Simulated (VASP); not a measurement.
# SnPt (P6_3/mmc) in VASP: a series of runs

Runs on SnPt. Level: PBEsol. Tasks: single point.

Program: VASP 6.6.1. These are calculated values, not measurements. Logs are shortened: lines on timing, memory, paths and dates and some standing lists are left out, and cuts for length are marked.

**1. The cell of the first run**

It takes space group P6_3/mmc (No. 194, hexagonal). Conventional cell: a = 3.989 Å, b = 3.989 Å, c = 5.291 Å, α = 90.00°, β = 90.00°, γ = 120.00°. Sn (site symmetry -6m2) has 6 Pt at 2.66 Å and 6 Sn at 3.51 Å within 3.6 Å. Pt (site symmetry -3m) has 2 Pt at 2.65 Å and 6 Sn at 2.66 Å within 3.5 Å.

**2. Single point, PBEsol**

INCAR

```
PREC     = Accurate       # precision mode
ENCUT    = 520            # plane-wave cutoff, eV
EDIFF    = 1E-7           # SCF threshold, eV
ISMEAR   = 1              # smearing method
SIGMA    = 0.05           # smearing width, eV
LREAL    = False          # projectors in reciprocal space
LASPH    = True           # aspherical terms in the spheres
NELM     = 80             # most SCF steps
ALGO     = Normal         # electronic algorithm
ISIF     = 2              # what is computed and relaxed
LWAVE    = False          # write WAVECAR
LCHARG   = False          # write CHGCAR
GGA      = PS             # functional
NBANDS   = 32             # bands
```

KPOINTS

```
Automatic mesh
0
Gamma
  7 7 4
```

POSCAR

```
SnPt
1.0
    3.9889758119      0.0000000000      0.0000000000
   -1.9944879059      3.4545547859      0.0000000000
    0.0000000000      0.0000000000      5.2913695090
Sn Pt
2 2
Direct
    0.3333333333      0.6666666667      0.2500000000
    0.6666666667      0.3333333333      0.7500000000
    0.0000000000      0.0000000000      0.0000000000
    0.0000000000      0.0000000000      0.5000000000
```

Potentials or basis: VASP PAW PBE potentials, release 64 (Sn_d, Pt).

Started as:

```sh
> cat potpaw_PBE.64/Sn_d/POTCAR potpaw_PBE.64/Pt/POTCAR > POTCAR
> mpirun -np 1 vasp_std > vasp.out
```

OUTCAR:

```text
PREC = Accurate
   ENCUT = 520
   EDIFF = 1E-7
   ISMEAR = 1
   LREAL = False
   LASPH = True
   NELM = 80
   ISIF = 2
   GGA = PS

 ion  position               nearest neighbor table
   1  0.333  0.667  0.250-   3 2.66   4 2.66   3 2.66   4 2.66   3 2.66   4 2.66   2 3.51   2 3.51
                             2 3.51   2 3.51   2 3.51   2 3.51
   2  0.667  0.333  0.750-   3 2.66   4 2.66   3 2.66   4 2.66   3 2.66   4 2.66   1 3.51   1 3.51
                             1 3.51   1 3.51   1 3.51   1 3.51
   3  0.000  0.000  0.000-   4 2.65   4 2.65   1 2.66   2 2.66   2 2.66   1 2.66   2 2.66   1 2.66

   4  0.000  0.000  0.500-   3 2.65   3 2.65   1 2.66   2 2.66   2 2.66   1 2.66   2 2.66   1 2.66

  LATTYP: Found a hexagonal cell.
 ALAT       =     3.9889758119
 C/A-ratio  =     1.3264982689

  Lattice vectors:

 A1 = (   3.9889758119,   0.0000000000,   0.0000000000)
 A2 = (  -1.9944879059,   3.4545547859,   0.0000000000)
 A3 = (   0.0000000000,   0.0000000000,   5.2913695090)

Analysis of symmetry for initial positions (statically):
=====================================================================
 Subroutine PRICEL returns:
 Original cell was already a primitive cell.

 Routine SETGRP: Setting up the symmetry group for a
 hexagonal supercell.

 Subroutine GETGRP returns: Found 24 space group operations
 (whereof 12 operations were pure point group operations)
 out of a pool of 24 trial point group operations.

The static configuration has the point symmetry D_3d.
 The point group associated with its full space group is D_6h.

Analysis of symmetry for dynamics (positions and initial velocities):
=====================================================================
 Subroutine PRICEL returns:
 Original cell was already a primitive cell.

 Routine SETGRP: Setting up the symmetry group for a
 hexagonal supercell.

 Subroutine GETGRP returns: Found 24 space group operations
 (whereof 12 operations were pure point group operations)
 out of a pool of 24 trial point group operations.

The dynamic configuration has the point symmetry D_3d.
 The point group associated with its full space group is D_6h.

 Subroutine INISYM returns: Found 24 space group operations
 (whereof 12 operations are pure point group operations),
 and found     1 'primitive' translations

----------------------------------------------------------------------------------------

                                     Primitive cell

  volume of cell :      72.9158

  direct lattice vectors                    reciprocal lattice vectors
     3.988975812  0.000000000  0.000000000     0.250690916  0.144736451  0.000000000
    -1.994487906  3.454554786  0.000000000     0.000000000  0.289472902  0.000000000
     0.000000000  0.000000000  5.291369509     0.000000000  0.000000000  0.188986991

  length of vectors
     3.988975812  3.988976156  5.291369509     0.289472927  0.289472902  0.188986991

  position of ions in fractional coordinates (direct lattice)
     0.333333333  0.666666667  0.250000000
     0.666666667  0.333333333  0.750000000
     0.000000000  0.000000000  0.000000000
     0.000000000  0.000000000  0.500000000

  ion indices of the primitive-cell ions
   primitive index   ion index
                 1           1
                 2           2
                 3           3
                 4           4

----------------------------------------------------------------------------------------

 KPOINTS: Automatic mesh

Automatic generation of k-mesh.
 Grid dimensions read from file:
 generate k-points for:    7    7    4

 Generating k-lattice:

  Cartesian coordinates                     Fractional coordinates (reciprocal lattice)
     0.035812988  0.020676636  0.000000000     0.142857143  0.000000000  0.000000000
     0.000000000  0.041353272  0.000000000     0.000000000  0.142857143  0.000000000
     0.000000000  0.000000000  0.047246748     0.000000000  0.000000000  0.250000000

  Length of vectors
     0.041353275  0.041353272  0.047246748

  Shift w.r.t. Gamma in fractional coordinates (k-lattice)
     0.000000000  0.000000000  0.000000000

 Subroutine IBZKPT returns following result:
 ===========================================

 Found     24 irreducible k-points:

 Following reciprocal coordinates:
            Coordinates               Weight
  0.000000  0.000000  0.000000      1.000000
  0.142857  0.000000  0.000000      6.000000
  0.285714  0.000000  0.000000      6.000000
  0.428571  0.000000  0.000000      6.000000
  0.142857  0.142857  0.000000      6.000000
  0.285714  0.142857  0.000000     12.000000
[... 16 lines left out ...]
  0.428571  0.142857  0.500000      6.000000
  0.285714  0.285714  0.500000      6.000000
   k-points           NKPTS =     24   k-points in BZ     NKDIM =     24   number of bands    NBANDS=     32
   number of dos      NEDOS =    301   number of ions     NIONS =      4
   total plane-waves  NPLWV =  36000
   dimension x,y,z NGX =    30 NGY =   30 NGZ =   40
   dimension x,y,z NGXF=    60 NGYF=   60 NGZF=   80
   ions per type =               2   2
   NGX,Y,Z   is equivalent  to a cutoff of  12.50, 12.50, 12.57 a.u.
   NGXF,Y,Z  is equivalent  to a cutoff of  25.01, 25.01, 25.13 a.u.
 SYSTEM =  unknown system
   PREC   = accura    normal or accurate (medium, high low for compatibility)
   ISTART =      0    job   : 0-new  1-cont  2-samecut
   ICHARG =      2    charge: 1-file 2-atom 10-const
   ISPIN  =      1    spin polarized calculation?
   LNONCOLLINEAR =      F non collinear calculations
   LSORBIT =      F    spin-orbit coupling
   LASPH  =      T    aspherical Exc in radial PAW
   ENCUT  =  520.0 eV  38.22 Ry    6.18 a.u.   7.42  7.42  9.84*2*pi/ulx,y,z
   NELM   =     80;   NELMIN=  2; NELMDL= -5     # of ELM steps
   EDIFF  = 0.1E-06   stopping-criterion for ELM
   LREAL  =      F    real-space projection
   EDIFFG = 0.1E-05   stopping-criterion for IOM
   NSW    =      0    number of steps for IOM
   IBRION =     -1    ionic relax: 0-MD 1-quasi-New 2-CG
   NFREE  =      0    steps in history (QN), initial steepest desc. (CG)
   ISIF   =      2    stress and relaxation
   ISYM   =      2    0-nonsym 1-usesym 2-fastsym
   POTIM  = 0.5000    time-step for ionic-motion
   TEBEG  =    0.0;   TEEND  =   0.0 temperature during run
   PSTRESS=    0.0 pullay stress
   NELECT =      48.0000    total number of electrons
   NUPDOWN=      -1.0000    fix difference up-down
   EMIN   =  10.00;   EMAX   =-10.00  energy-range for DOS
   EFERMI =   0.00;   METHOD = LEGACY
   ISMEAR =     1;   SIGMA  =   0.05  broadening in eV -4-tet -1-fermi 0-gaus
   EFERMI_NEDOS =   21; number of points for ismear=-14 and -15
   IALGO  =     38    algorithm
   IMIX   =      4    mixing-type and parameters
     AMIX     =   0.40;   BMIX     =  1.00
     AMIX_MAG =   1.60;   BMIX_MAG =  1.00
  volume/ion in A,a.u.               =      18.23       123.02
  Fermi-wavevector in a.u.,A,eV,Ry     =   1.424125  2.691206 27.594404  2.028131
  Thomas-Fermi vector in A             =   2.544649
   LORBIT       =      0    0 simple, 1 ext, 2 COOP (PROOUT), +10 PAW based schemes
   GGA     = PS    functional components
   LHFCALC =     F    Hartree Fock is set to
   AEXX    =    0.0000 exact exchange contribution
   IVDW    =     0    specifies the selected vdW correction
   LEPSILON=     F    determine dielectric tensor
   LRPA    =     F    only Hartree local field effects (RPA)
 non-spin polarized calculation
 Methfessel and Paxton  Order N= 1 SIGMA  =   0.05
  energy-cutoff  :      520.00
  volume of cell :       72.92
 maximum number of plane-waves:      1985
 NGX is ok and might be reduce to    30
   NGX = 15   NGY = 15   NGZ = 19

 number of electron      47.9999997 magnetization

 Free energy of the ion-electron system (eV)
  ---------------------------------------------------
  ext. energy  EPLUGINS =         0.00000000
  ---------------------------------------------------
  free energy    TOTEN  =       -24.43506556 eV

  energy without entropy =      -24.43435570  energy(sigma->0) =      -24.43482894

 E-fermi :  11.0681     XC(G=0): -12.3420

 val. band max:       11.0674272892   @ k =   0.1429   0.1429   0.0000
 cond. band min:      11.0760753297   @ k =   0.4286   0.0000   0.2500
 fundamental gap:      0.0086480405
 Fermi energy:        11.0680574141

 k-point     1 :       0.0000    0.0000    0.0000
  band No.  band energies     occupation
      1     -10.4508      2.00000
      2     -10.4508      2.00000
      3     -10.3930      2.00000
      4     -10.3930      2.00000
      5     -10.3640      2.00000
      6     -10.3621      2.00000
[... 24 lines left out ...]
     31      17.9787      0.00000
     32      18.0080      0.00000

 k-point     2 :       0.1429    0.0000    0.0000
  band No.  band energies     occupation
      1     -10.4469      2.00000
      2     -10.4391      2.00000
      3     -10.3965      2.00000
      4     -10.3840      2.00000
      5     -10.3763      2.00000
      6     -10.3578      2.00000
[... 24 lines left out ...]
     31      18.7049      0.00000
     32      19.2384      0.00000

 k-point     3 :       0.2857    0.0000    0.0000
  band No.  band energies     occupation
      1     -10.4375      2.00000
      2     -10.4253      2.00000
      3     -10.4113      2.00000
      4     -10.3780      2.00000
      5     -10.3637      2.00000
      6     -10.3506      2.00000
[... 24 lines left out ...]
     31      18.4257      0.00000
     32      18.4788      0.00000

 k-point     4 :       0.4286    0.0000    0.0000
  band No.  band energies     occupation
      1     -10.4385      2.00000
      2     -10.4293      2.00000
      3     -10.4293      2.00000
      4     -10.3620      2.00000
      5     -10.3481      2.00000
      6     -10.3435      2.00000
[... 654 lines left out ...]
     31      20.5691      0.00000
     32      20.5691      0.00000

 k-point    23 :       0.4286    0.1429    0.5000
  band No.  band energies     occupation
      1     -10.4120      2.00000
      2     -10.4120      2.00000
      3     -10.3962      2.00000
      4     -10.3962      2.00000
      5     -10.3722      2.00000
      6     -10.3722      2.00000
[... 24 lines left out ...]
     31      20.4438      0.00000
     32      20.4438      0.00000

 k-point    24 :       0.2857    0.2857    0.5000
  band No.  band energies     occupation
      1     -10.4109      2.00000
      2     -10.4109      2.00000
      3     -10.3891      2.00000
      4     -10.3891      2.00000
      5     -10.3602      2.00000
      6     -10.3602      2.00000
[... 24 lines left out ...]
     31      19.8779      0.00000
     32      19.8779      0.00000

------------------------ aborting loop because EDIFF is reached ----------------------------------------

  FORCE on cell =-STRESS in cart. coord.  units (eV):
  Direction    XX          YY          ZZ          XY          YZ          ZX
  --------------------------------------------------------------------------------------
  -------------------------------------------------------------------------------------
  Total        7.5917875      7.5917892      8.9505043      0.0000000      0.0000000      0.0000000
  in kB      166.8142113    166.8142497    196.6692719      0.0000000      0.0000000      0.0000000
  external PRESSURE =     176.7659109 kB  Pullay stress =       0.0000000 kB

 VOLUME and BASIS-vectors are now :
 -----------------------------------------------------------------------------
  energy-cutoff  :      520.00
  volume of cell :       72.92
      direct lattice vectors                 reciprocal lattice vectors
     3.988975812  0.000000000  0.000000000     0.250690916  0.144736451  0.000000000
    -1.994487906  3.454554786  0.000000000     0.000000000  0.289472902  0.000000000
     0.000000000  0.000000000  5.291369509     0.000000000  0.000000000  0.188986991

 POSITION                                       TOTAL-FORCE (eV/Angst)
 -----------------------------------------------------------------------------------
     -0.00000      2.30304      1.32284         0.000000      0.000000      0.000000
      1.99449      1.15152      3.96853        -0.000000     -0.000000      0.000000
      0.00000      0.00000      0.00000         0.000000     -0.000000      0.000000
      0.00000      0.00000      2.64568         0.000000     -0.000000      0.000000
 -----------------------------------------------------------------------------------
    total drift:                               -0.000000      0.000000      0.000000

  FREE ENERGIE OF THE ION-ELECTRON SYSTEM (eV)
  ---------------------------------------------------
  free  energy   TOTEN  =       -24.4350655643 eV

  energy  without entropy=      -24.4343557045  energy(sigma->0) =      -24.43482894
```

Wall time 69 s (1 thread of Intel Xeon 6975P-C, shared host); peak memory 0.21 GiB.

Results:

| Item | Value |
| --- | --- |
| Free energy | -24.4351 eV |
| Pressure | 17.7 GPa |
| Band gap on the k mesh | zero (bands 24 and 25 overlap by 4.14 eV) |

Caveat: the cell stands under pressure; the PAW data sets were made with another functional, which shifts forces and pressure a little; spin-orbit coupling is left out, which moves the levels of the heavy elements.

(Continued in part 2 of 3.)
